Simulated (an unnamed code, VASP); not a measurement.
**Sn in two plane-wave programs**

Wanted: the spread between two codes on one cell, functional and k mesh. The cell is taken from a series of runs on this material, whose earlier steps may have relaxed, scaled, displaced or heated it; both programs get it as it stands.

Calculated with the unnamed code; plane waves, with VASP 6.6.1 beside it; LDA.

### Step 1. Set-up

Symmetry: I4_1/amd, No. 141, tetragonal system. The conventional cell has a = 4.715 Å, b = 4.715 Å, c = 6.269 Å, α = 90.00°, β = 90.00°, γ = 90.00°. Sn has 4 Sn at 2.83 Å nearest.

Structure file:

```
Sn
1.0
     0.00000    3.33383    3.13430
     3.33383    0.00000    3.13430
     3.33383    3.33383    0.00000
Sn
2
Direct
  0.50000 0.50000 0.50000
  0.75000 0.75000 0.75000
```

### Step 2. VASP: zone-centre phonons, LDA

Second derivatives magnify differences that forces hide, and they need a tight electronic threshold.

Lines of VASP's logs that name or quote its potential files are left out.

Contents of INCAR:

```
SYSTEM = Sn
PREC = Accurate
ENCUT = 500
EDIFF = 1E-08
NELM = 120
ISMEAR = 1
SIGMA = 0.2
LREAL = .FALSE.
ALGO = Normal
GGA = CA
NBANDS = 20
LORBIT = 11
LWAVE = .FALSE.
LCHARG = .FALSE.
ISIF = 2
IBRION = 8
LASPH = .TRUE.
GGA_COMPAT = .FALSE.
KPAR = 2
```

Contents of POSCAR:

```
Sn
1.0
    0.0000000000      3.3338316775      3.1342988100
    3.3338316775      0.0000000000      3.1342988100
    3.3338316775      3.3338316775      0.0000000000
Sn
2
Direct
    0.5000000000      0.5000000000      0.5000000000
    0.7500000000      0.7500000000      0.7500000000
```

Contents of KPOINTS:

```
Automatic mesh
0
Gamma
12 12 12
0 0 0
```

Potentials, in the order of the species: Sn_d (LDA family, release 64).

The run is started by

```bash
$ mpirun -np 2 vasp_std
```

Numbers of over 12 decimals in the logs are rounded to 6 here.

The program printed:

```text
[banner, memory and clock lines left out]
running    2 mpi-ranks, on    1 nodes
 distrk:  each k-point on    1 cores,    2 groups
 distr:  one band on    1 cores,    1 groups

 POSCAR found type information on POSCAR Sn
 POSCAR found :  1 types and       2 ions
 LDA part: xc-table for (Slater(with rela. corr.)+CA(PZ))
 , standard interpolation
 POSCAR, INCAR and KPOINTS ok, starting setup
 FFT: planning ... GRIDC
 FFT: planning ... GRID_SOFT
 FFT: planning ... GRID
 WAVECAR not read
 entering main loop
       N       E                     dE             d eps       ncg     rms          rms(c)
DAV:   1     0.222163952510E+03    0.22216E+03   -0.14834E+04  6572   0.198E+03
DAV:   2     0.148928447593E+02   -0.20727E+03   -0.20341E+03  6536   0.442E+02
DAV:   3    -0.826219678221E+01   -0.23155E+02   -0.23018E+02  7484   0.144E+02
DAV:   4    -0.901264469761E+01   -0.75045E+00   -0.75001E+00  7412   0.292E+01
DAV:   5    -0.903899570090E+01   -0.26351E-01   -0.26350E-01  9032   0.536E+00    0.319E+00
DAV:   6    -0.895900535910E+01    0.79990E-01   -0.40440E-02  8224   0.226E+00    0.179E+00
DAV:   7    -0.891943387286E+01    0.39571E-01   -0.59012E-02  6772   0.222E+00    0.143E-01
DAV:   8    -0.891996901558E+01   -0.53514E-03   -0.52996E-03  7496   0.844E-01    0.530E-02
DAV:   9    -0.892005375699E+01   -0.84741E-04   -0.17636E-04  8808   0.105E-01    0.149E-02
DAV:  10    -0.892005395166E+01   -0.19468E-06   -0.13910E-05  8748   0.432E-02    0.379E-03
DAV:  11    -0.892005434891E+01   -0.39725E-06   -0.11416E-06  7208   0.767E-03    0.157E-03
DAV:  12    -0.892005434487E+01    0.40363E-08   -0.54256E-08  8004   0.241E-03
   1 F= -.89200543E+01 E0= -.89199913E+01  d E =-.189182E-03
 Linear response reoptimize wavefunctions to high precision
DAV:   1    -0.892005434656E+01   -0.16885E-08   -0.57858E-09  6548   0.672E-04
DAV:   2    -0.892005434660E+01   -0.43201E-10   -0.35544E-10  4260   0.193E-04
 Linear response DOF=           2
 Linear response progress:
  Degree of freedom:   1/  2
       N       E                     dE             d eps       ncg     rms          rms(c)
RMM:   1    -0.216769552779E+00   -0.21677E+00    0.56039E-01 23931   0.101E+01
RMM:   2    -0.223604931790E+00   -0.68354E-02   -0.20159E-02 33392   0.118E+00    0.690E-02
RMM:   3    -0.223776858612E+00   -0.17193E-03   -0.16334E-03 35027   0.327E-01    0.318E-02
RMM:   4    -0.223688428531E+00    0.88430E-04   -0.11861E-04 35102   0.984E-02    0.108E-02
RMM:   5    -0.223682895163E+00    0.55334E-05   -0.17877E-05 35769   0.323E-02    0.382E-03
RMM:   6    -0.223684933228E+00   -0.20381E-05   -0.17090E-06 35389   0.966E-03    0.170E-03
RMM:   7    -0.223685376440E+00   -0.44321E-06   -0.96941E-07 35158   0.349E-03    0.351E-04
RMM:   8    -0.223683074759E+00    0.23017E-05   -0.39063E-07 36042   0.130E-03    0.196E-04
RMM:   9    -0.223682104936E+00    0.96982E-06   -0.12512E-07 36322   0.517E-04    0.387E-05
RMM:  10    -0.223682335800E+00   -0.23086E-06   -0.17864E-07 37755   0.229E-04    0.289E-05
RMM:  11    -0.223682213689E+00    0.12211E-06   -0.45674E-08 36573   0.120E-04    0.822E-06
RMM:  12    -0.223682194895E+00    0.18793E-07   -0.13012E-08 38731   0.718E-05    0.473E-06
RMM:  13    -0.223682170946E+00    0.23949E-07    0.30100E-08 37541   0.505E-05    0.124E-06
RMM:  14    -0.223682155555E+00    0.15391E-07    0.16531E-08 38985   0.405E-05    0.410E-07
RMM:  15    -0.223682146901E+00    0.86544E-08    0.10171E-08 34682   0.355E-05    0.326E-07
 first order change of Fermi-energy   0.13414E-04
 force on displaced ion       1 direction 1 :  -7.026  -0.000   0.000
 Linear response progress:
  Degree of freedom:   2/  2
       N       E                     dE             d eps       ncg     rms          rms(c)
RMM:   1    -0.216293181310E+00   -0.21629E+00    0.62429E-01 14047   0.104E+01
RMM:   2    -0.223150338722E+00   -0.68572E-02   -0.19931E-02 19607   0.117E+00    0.663E-02
RMM:   3    -0.223311633137E+00   -0.16129E-03   -0.16328E-03 20630   0.325E-01    0.303E-02
RMM:   4    -0.223213665788E+00    0.97967E-04   -0.11610E-04 20490   0.979E-02    0.108E-02
RMM:   5    -0.223203301241E+00    0.10365E-04   -0.16150E-05 21025   0.324E-02    0.407E-03
RMM:   6    -0.223206230512E+00   -0.29293E-05   -0.13372E-06 20850   0.949E-03    0.182E-03
RMM:   7    -0.223206873474E+00   -0.64296E-06   -0.16392E-07 20671   0.335E-03    0.448E-04
RMM:   8    -0.223204780031E+00    0.20934E-05    0.20667E-08 21140   0.124E-03    0.264E-04
RMM:   9    -0.223203863857E+00    0.91617E-06    0.10324E-08 21267   0.478E-04    0.392E-05
RMM:  10    -0.223204067710E+00   -0.20385E-06    0.25699E-08 22091   0.199E-04    0.265E-05
RMM:  11    -0.223204004691E+00    0.63020E-07    0.19696E-08 21481   0.103E-04    0.490E-06
RMM:  12    -0.223204014129E+00   -0.94382E-08   -0.71101E-08 22800   0.596E-05    0.426E-06
 first order change of Fermi-energy   0.29687E-03
 force on displaced ion       1 direction 3 :  -0.000  -0.000  -6.829
 Linear response finished
```

From OUTCAR (step 2):

```text
ion  position               nearest neighbor table
   1  0.500  0.500  0.500-   2 2.83   2 2.83   2 2.83   2 2.83
   2  0.750  0.750  0.750-   1 2.83   1 2.83   1 2.83   1 2.83

  LATTYP: Found a body centered tetragonal cell.
 ALAT       =     4.7147499730
 C/A-ratio  =     1.3295715904

 Subroutine GETGRP returns: Found 16 space group operations
 (whereof  8 operations were pure point group operations)

The static configuration has the point symmetry D_2d.
 The point group associated with its full space group is D_4h.

 Found    163 irreducible k-points:

   k-points           NKPTS =    163   k-points in BZ     NKDIM =    163   number of bands    NBANDS=     20

   dimension x,y,z NGX =    36 NGY =   36 NGZ =   36
   dimension x,y,z NGXF=    72 NGYF=   72 NGZF=   72

   ENCUT  =  500.0 eV  36.75 Ry    6.06 a.u.   8.34  8.34  8.60*2*pi/ulx,y,z

   NELECT =      28.0000    total number of electrons

 k-points in reciprocal lattice and weights: Automatic mesh
   0.00000000  0.00000000  0.00000000       0.001
   0.08333333 -0.00000000  0.00000000       0.005
   0.16666667 -0.00000000  0.00000000       0.005
   0.25000000 -0.00000000  0.00000000       0.005
   0.33333333  0.00000000  0.00000000       0.005
   0.41666667  0.00000000  0.00000000       0.005
   0.50000000 -0.00000000  0.00000000       0.002
   0.08333333  0.08333333  0.00000000       0.001
   0.16666667  0.08333333  0.00000000       0.005
[...]
-0.33333333  0.16666667  0.50000000       0.002
  -0.25000000  0.25000000  0.50000000       0.001

 average (electrostatic) potential at core
       1-101.5773       2-101.5773

  Total       -0.7586766     -0.7586766      0.0027772      0.0000000      0.0000000      0.0000000
  in kB      -17.4465499    -17.4465499      0.0638644      0.0000000      0.0000000      0.0000000
  external PRESSURE =     -11.6097451 kB  Pullay stress =       0.0000000 kB

  energy-cutoff  :      500.00
  volume of cell :       69.67
      direct lattice vectors                 reciprocal lattice vectors
     0.000000000  3.333831678  3.134298810    -0.149977578  0.149977578  0.159525313
     3.333831678  0.000000000  3.134298810     0.149977578 -0.149977578  0.159525313
     3.333831678  3.333831678  0.000000000     0.149977578  0.149977578 -0.159525313

 POSITION                                       TOTAL-FORCE (eV/Angst)
 -----------------------------------------------------------------------------------
      3.33383      3.33383      3.13430         0.000000      0.000000      0.000000
      5.00075      5.00075      4.70145         0.000000      0.000000      0.000000
 -----------------------------------------------------------------------------------
    total drift:                                0.000000      0.000000      0.000000

 Eigenvectors and eigenvalues of the dynamical matrix
 ----------------------------------------------------

   1 f  =    5.378799 THz    33.795989 2PiTHz  179.417414 cm-1    22.244914 meV
             X         Y         Z           dx          dy          dz
      3.333832  3.333832  3.134299     0.000000   -0.707107    0.000000
      5.000748  5.000748  4.701448     0.000000    0.707107    0.000000

   2 f  =    5.378799 THz    33.795989 2PiTHz  179.417414 cm-1    22.244914 meV
             X         Y         Z           dx          dy          dz
      3.333832  3.333832  3.134299    -0.707107    0.000000    0.000000
      5.000748  5.000748  4.701448     0.707107    0.000000    0.000000

   3 f  =    5.302882 THz    33.318988 2PiTHz  176.885093 cm-1    21.930947 meV
             X         Y         Z           dx          dy          dz
      3.333832  3.333832  3.134299     0.000000    0.000000   -0.707107
      5.000748  5.000748  4.701448     0.000000    0.000000    0.707107

   4 f  =    0.000000 THz     0.000000 2PiTHz    0.000000 cm-1     0.000000 meV
             X         Y         Z           dx          dy          dz
      3.333832  3.333832  3.134299     0.707107    0.000000    0.000000
      5.000748  5.000748  4.701448     0.707107    0.000000    0.000000

   5 f  =    0.000000 THz     0.000000 2PiTHz    0.000000 cm-1     0.000000 meV
             X         Y         Z           dx          dy          dz
      3.333832  3.333832  3.134299     0.000000    0.707107    0.000000
      5.000748  5.000748  4.701448     0.000000    0.707107    0.000000

   6 f  =    0.000000 THz     0.000000 2PiTHz    0.000000 cm-1     0.000000 meV
             X         Y         Z           dx          dy          dz
      3.333832  3.333832  3.134299     0.000000    0.000000    0.707107
      5.000748  5.000748  4.701448     0.000000    0.000000    0.707107

 ELASTIC MODULI CONTR FROM IONIC RELAXATION (kBar)
 Direction    XX          YY          ZZ          XY          YZ          ZX
 --------------------------------------------------------------------------------
 XX           0.0000      0.0000      0.0000      0.0000      0.0000      0.0000
 YY           0.0000      0.0000      0.0000      0.0000      0.0000      0.0000
 ZZ           0.0000      0.0000      0.0000      0.0000      0.0000      0.0000
 XY           0.0000      0.0000      0.0000   -190.2362      0.0000      0.0000
 YZ           0.0000      0.0000      0.0000      0.0000   -192.1425      0.0000
 ZX           0.0000      0.0000      0.0000      0.0000      0.0000   -163.1851
 --------------------------------------------------------------------------------
```

### Step 3. The unnamed code: zone-centre phonons, LDA

The unnamed code runs on its PAW soft_1 files.

The same cell, functional (in two slightly different forms), mesh and smearing now go to the unnamed code, which takes its cutoff from its data sets.

Contents of input.yaml:

```yaml
crystal:
  lattice:
    - [0.0, 3.3338316775, 3.13429881]
    - [3.3338316775, 0.0, 3.13429881]
    - [3.3338316775, 3.3338316775, 0.0]
  atoms:
    - { symbol: Sn, position: [0.5, 0.5, 0.5] }
    - { symbol: Sn, position: [0.75, 0.75, 0.75] }
kpoints:
  mp_grid: { grid: [12, 12, 12] }
hamiltonian:
  xc: lda
  pseudopotentials: { kind: paw, paw: { folder: soft_1 }, xc_functional: pbe }
scf:
  occupations: { method: methfessel_paxton, width: 0.2 }
output:
  eigenvalues: true
phonons:
  method: dfpt
```

The run is started by

```bash
$ dft run input.yaml --threads 4 --pin off --max-ram 10240MiB --backend cpu --events-out ev --progress --plain --runs-dir out
```

The program printed:

```text
zone centre: on kpoints.mp_grid the ground state, and the responses unless they are solved on pairs of k-points, stand on 280 of the mesh's 1728 k-points, reduced under 4 symmetry operations, with k and −k counted as one. Each operation leaves every solved displacement unchanged or reverses it
Engine: dft, x86_64-unknown-linux-gnu
Pseudopotentials: kind: paw
Pseudopotential: Sn, paw, valence charge 14, recommended cutoff 420 eV (normal), soft_1/Sn.paw
Functional definition: SPW92
  exchange = slater_x
  correlation = pw_c
Crystal: 2 atoms, lattice volume = 69.672 Å³
Basis set: ecut = 420 eV, 1371 PW (Γ), exchange–correlation on 64×64×64 points (8 copies of the dense FFT grid, shifted against one another)
Bands: 18, of which v1, the nominal top of the filled ones, is band 14 counted from 1 (13 counted from 0)
Symmetry: 16 space group operations
k-points: 280 of 1728 (irreducible under 4 space group operations, time reversal used)
Non-local potential: Sn, projectors of the file, l = 0: 2, l = 1: 2, l = 2: 2, l = 3: 1
PAW form: soft (Blöchl's): semilocal exchange-correlation on the pseudo side does not see the compensation charge
PAW frozen core: Sn, regenerated for the run's functional, and the local potential with it (the file was generated under x = pbe(κ = 0.804, μ = 0.219515), c = pbe(β = 0.066725))
PAW one-centre angular grid: Sn, 590 points (default); XC on 64 Gauss nodes
Initial density: superposition of atomic densities (chi_scale 0.1, normalization cell)
Initial wavefunctions: pseudopotential atomic-orbital guess
Functional: x = slater, c = lda
SCF iter   1: F=—  HF=-11759.250186 eV  |F-HF|=—  |Δ(HF+E_count)|=         —  Δρ=2.17e-2  dr2=3.70e-1  ethr=3.10e-3  ⟨swp⟩=5.7  Hψ=25976  notcnv=0
preconditioner: auto → Kerker (q_TF=auto, 2.344 Å⁻¹)  [metal: Δε(μ)=0.052 eV  Ē_g=19.851 eV  σ=0.200 eV  W_gap=0.21  n_scr=14 (ndim 8)  ℏωp=23.5 eV  f_vac=0.007  D(μ)=0.19/eV (n_scr^D=0)]
SCF iter   2: F=—  HF=-11759.176409 eV  |F-HF|=—  |Δ(HF+E_count)|=   7.38e-2  S|Δr|=    0.00e0  Δρ=1.38e-2  dr2=1.74e-1  ethr=1.32e-3  ⟨swp⟩=1.0  Hψ=7280  notcnv=0
SCF iter   3: F=—  HF=-11759.128443 eV  |F-HF|=—  |Δ(HF+E_count)|=   4.80e-2  S|Δr|=    0.00e0  Δρ=3.01e-3  dr2=1.70e-2  ethr=6.22e-4  ⟨swp⟩=1.3  Hψ=5355  notcnv=0
SCF iter   4: F=—  HF=-11759.126062 eV  |F-HF|=—  |Δ(HF+E_count)|=   2.38e-3  S|Δr|=    0.00e0  Δρ=1.51e-3  dr2=2.95e-3  ethr=6.06e-5  ⟨swp⟩=2.0  Hψ=6134  notcnv=0
SCF iter   5: F=—  HF=-11759.126232 eV  |F-HF|=—  |Δ(HF+E_count)|=   1.70e-4  S|Δr|=    0.00e0  Δρ=2.67e-4  dr2=5.84e-5  ethr=1.05e-5  ⟨swp⟩=2.0  Hψ=6162  notcnv=0
SCF iter   6: F=—  HF=-11759.126250 eV  |F-HF|=—  |Δ(HF+E_count)|=   1.78e-5  S|Δr|=    0.00e0  Δρ=5.11e-5  dr2=1.48e-6  ethr=2.09e-7  ⟨swp⟩=2.0  Hψ=6181  notcnv=0
SCF iter   7: F=—  HF=-11759.126251 eV  |F-HF|=—  |Δ(HF+E_count)|=   1.37e-6  S|Δr|=    0.00e0  Δρ=8.48e-6  dr2=3.59e-8  ethr=5.27e-9  ⟨swp⟩=3.0  Hψ=9013  notcnv=0
SCF iter   8: F=—  HF=-11759.126251 eV  |F-HF|=—  |Δ(HF+E_count)|=   6.99e-8  S|Δr|=    0.00e0  Δρ=1.53e-6  dr2=2.09e-9  ethr=1.28e-10  ⟨swp⟩=3.0  Hψ=9032  notcnv=0
SCF iter   9: F=—  HF=-11759.126251 eV  |F-HF|=—  |Δ(HF+E_count)|=   1.34e-9  S|Δr|=    0.00e0  Δρ=3.20e-7  dr2=5.57e-11  ethr=7.47e-12  ⟨swp⟩=2.3  Hψ=8900  notcnv=0
SCF iter  10: F=-11759.126251 eV  HF=-11759.126251 eV  |F-HF|=3.64e-12  |Δ(HF+E_count)|=  5.64e-11  S|Δr|=    0.00e0  Δρ=6.24e-8  dr2=2.02e-12  ethr=1.00e-12  ⟨swp⟩=6.2  Hψ=22550  notcnv=0
SCF 1 converged in 10 iterations: F = -11759.126251 eV  dr2 = 2.02e-12
  greatest PAW one-centre occupation: 0.992 electrons in one spin orbital (limit 2), on the Sn atom at site 1 (counted from 0), in its partial waves of l = 2
DFPT response loops at Γ: preconditioner auto → Kerker (q_TF=auto, 2.344 Å⁻¹) (partly filled bands, converged f_vac=0.086); β = 1.00, the filter's whole step (`scf.mixing.beta` (0.50) is not read by the response loops under this deck's `scf.mixing.preconditioner`; to damp them name `kerker` or `kerker_dos`, under which they read `scf.mixing.beta`, and type it under 1.00, their step now; both keys bind the ground state too); Broyden in place of MSR1
SCF converged after 10 iterations
Stability not checked: this state was not tested for a lower state beside it, because cold or Methfessel-Paxton smearing, or corrected tetrahedra, fill the levels in a way that the test cannot read (fill_not_monotonic; see scf.lower_state_search)
Free energy (F): -11759.126251 eV
Harris-Foulkes:  -11759.126251 eV  (|F-HF|=3.64e-12)
Internal energy: -11759.126094 eV  (E = F + TS)
E sigma→0 (E₀):  -11759.126212 eV
Entropy (-TS):   -0.000157 eV (-0.079 meV/atom)
Fermi energy:    7.264123 eV
--- Per-component energies (eV) ---
  E_band       = -260.456613
  E_kinetic    = 338.502577
  E_local      = -2651.011636  (includes V_loc(G=0)·N_el)
  E_nonlocal   = 298.876827
  E_hartree    = 1283.463457
  E_xc         = -249.719406
  E_vxc        = -161.924796  (∫ρ·V_xc dr)
  E_paw        = -8451.184332  (= ΣΔE_a)
  E_vpaw       = -651.827073  (= ΣTr[D̂ρ^β])
  E_aug_tail   = 0.000549  (compensation charges beyond the density's cutoff)
  E_ewald      = -2328.903913
  E_core_change = 0.849782  (= ΣΔE_core)
  E_smearing   = -0.000157  (= −TS)
  E_closure    = 0.000000  (closes the sum)
  Σ components = -11759.126251   (vs F -11759.126251, Δ=0.00e0)
--- Band table (eV; the first three rows and the last of 280) ---
  k-point 0: bands = [... 10 lower, -3.2274, 6.2904, 7.2651, 7.2651, 7.6418, 9.2972, 9.5515, 9.5515]
  k-point 1: bands = [... 10 lower, -3.1615, 5.5522, 7.1250, 7.3486, 7.7335, 9.4630, 9.7169, 9.8196]
  k-point 2: bands = [... 10 lower, -2.9666, 4.3775, 6.8184, 7.1023, 7.7084, 9.8927, 10.0568, 10.5980]
  k-point 279: bands = [... 10 lower, -0.0722, -0.0722, 4.7005, 4.7005, 7.8473, 7.8473, 14.8639, 14.8639]
--- Phonons (Γ-DFPT): 2 representative perturbations + reference, on 280 of 1728 k-points (Σ response iterations 6) ---
  k mesh reduced under 4 symmetry operations, with k and −k counted as one. Each operation leaves every solved displacement unchanged or reverses it
  ASR residual: 2.849e-5 → 0.000e0 eV/Å²; symmetrization residual: 1.155e-12 eV/Å²
  ASR residual per site (eV/Å²): 2.85e-5 2.85e-5
  Γ frequencies (cm⁻¹): 0.00 0.00 0.00 176.02 178.46 178.46
  non-analytic LO–TO correction: not included (Born effective charges unavailable; polar crystals: no LO–TO splitting at Γ)
```

The job ended after 44 s (4 threads of Intel Xeon at 2.50GHz (Skylake/Cascade Lake), shared host; peak memory 1.2 GiB).

### Step 4. Differences

Known differences besides the potentials themselves: the two LDA forms differ slightly; the cutoff is 420 eV in the unnamed code and 500 eV in VASP; VASP's log shows a relativistic correction to its local exchange, the unnamed code's none. Total energies have different zeros and are not compared.

Compared:

| quantity | unnamed code | VASP | difference |
| --- | --- | --- | --- |
| optical mode 1 (cm⁻¹) | 176.0 | 176.9 | -0.49 % |
| optical mode 2 to 3 (cm⁻¹) | 178.5 | 179.4 | -0.53 % |

Modes are paired by rising frequency, not by their patterns, so a pair may set unlike modes beside each other; they are those without the splitting of longitudinal modes.

### Step 5. Outcome

```
r.m.s. difference of the optical zone-centre modes, each program's sorted by frequency (zone-centre phonons, LDA) : 0.93 cm⁻¹
difference in optical mode 2 to 3 (zone-centre phonons, LDA)                                                      : -0.5 %
```

What this shows: The r.m.s. difference of the optical zone-centre modes, each program's sorted by frequency is 0.93 cm⁻¹ (zone-centre phonons, LDA). Among the rows given in per cent, the largest difference of the zone-centre phonons, LDA pair is in optical mode 2 to 3, -0.5 %. How closely two codes agree says nothing of how well the functional describes the real material.

[Lines on the potential files, build, host, timing and source positions are cut from VASP's logs without a mark.]

[Logs are printed without paths, hosts, clocks, repeated set-up lines and the standing remarks that a program may print on its own settings, such as how far it seeks lower states.]

[Hosts, paths, dates, database ids (printed as entryN), source tags and the programs' standing remarks are cut or masked in the printed files.]

[VASP runs that did not converge can be left out without a line of their own.]
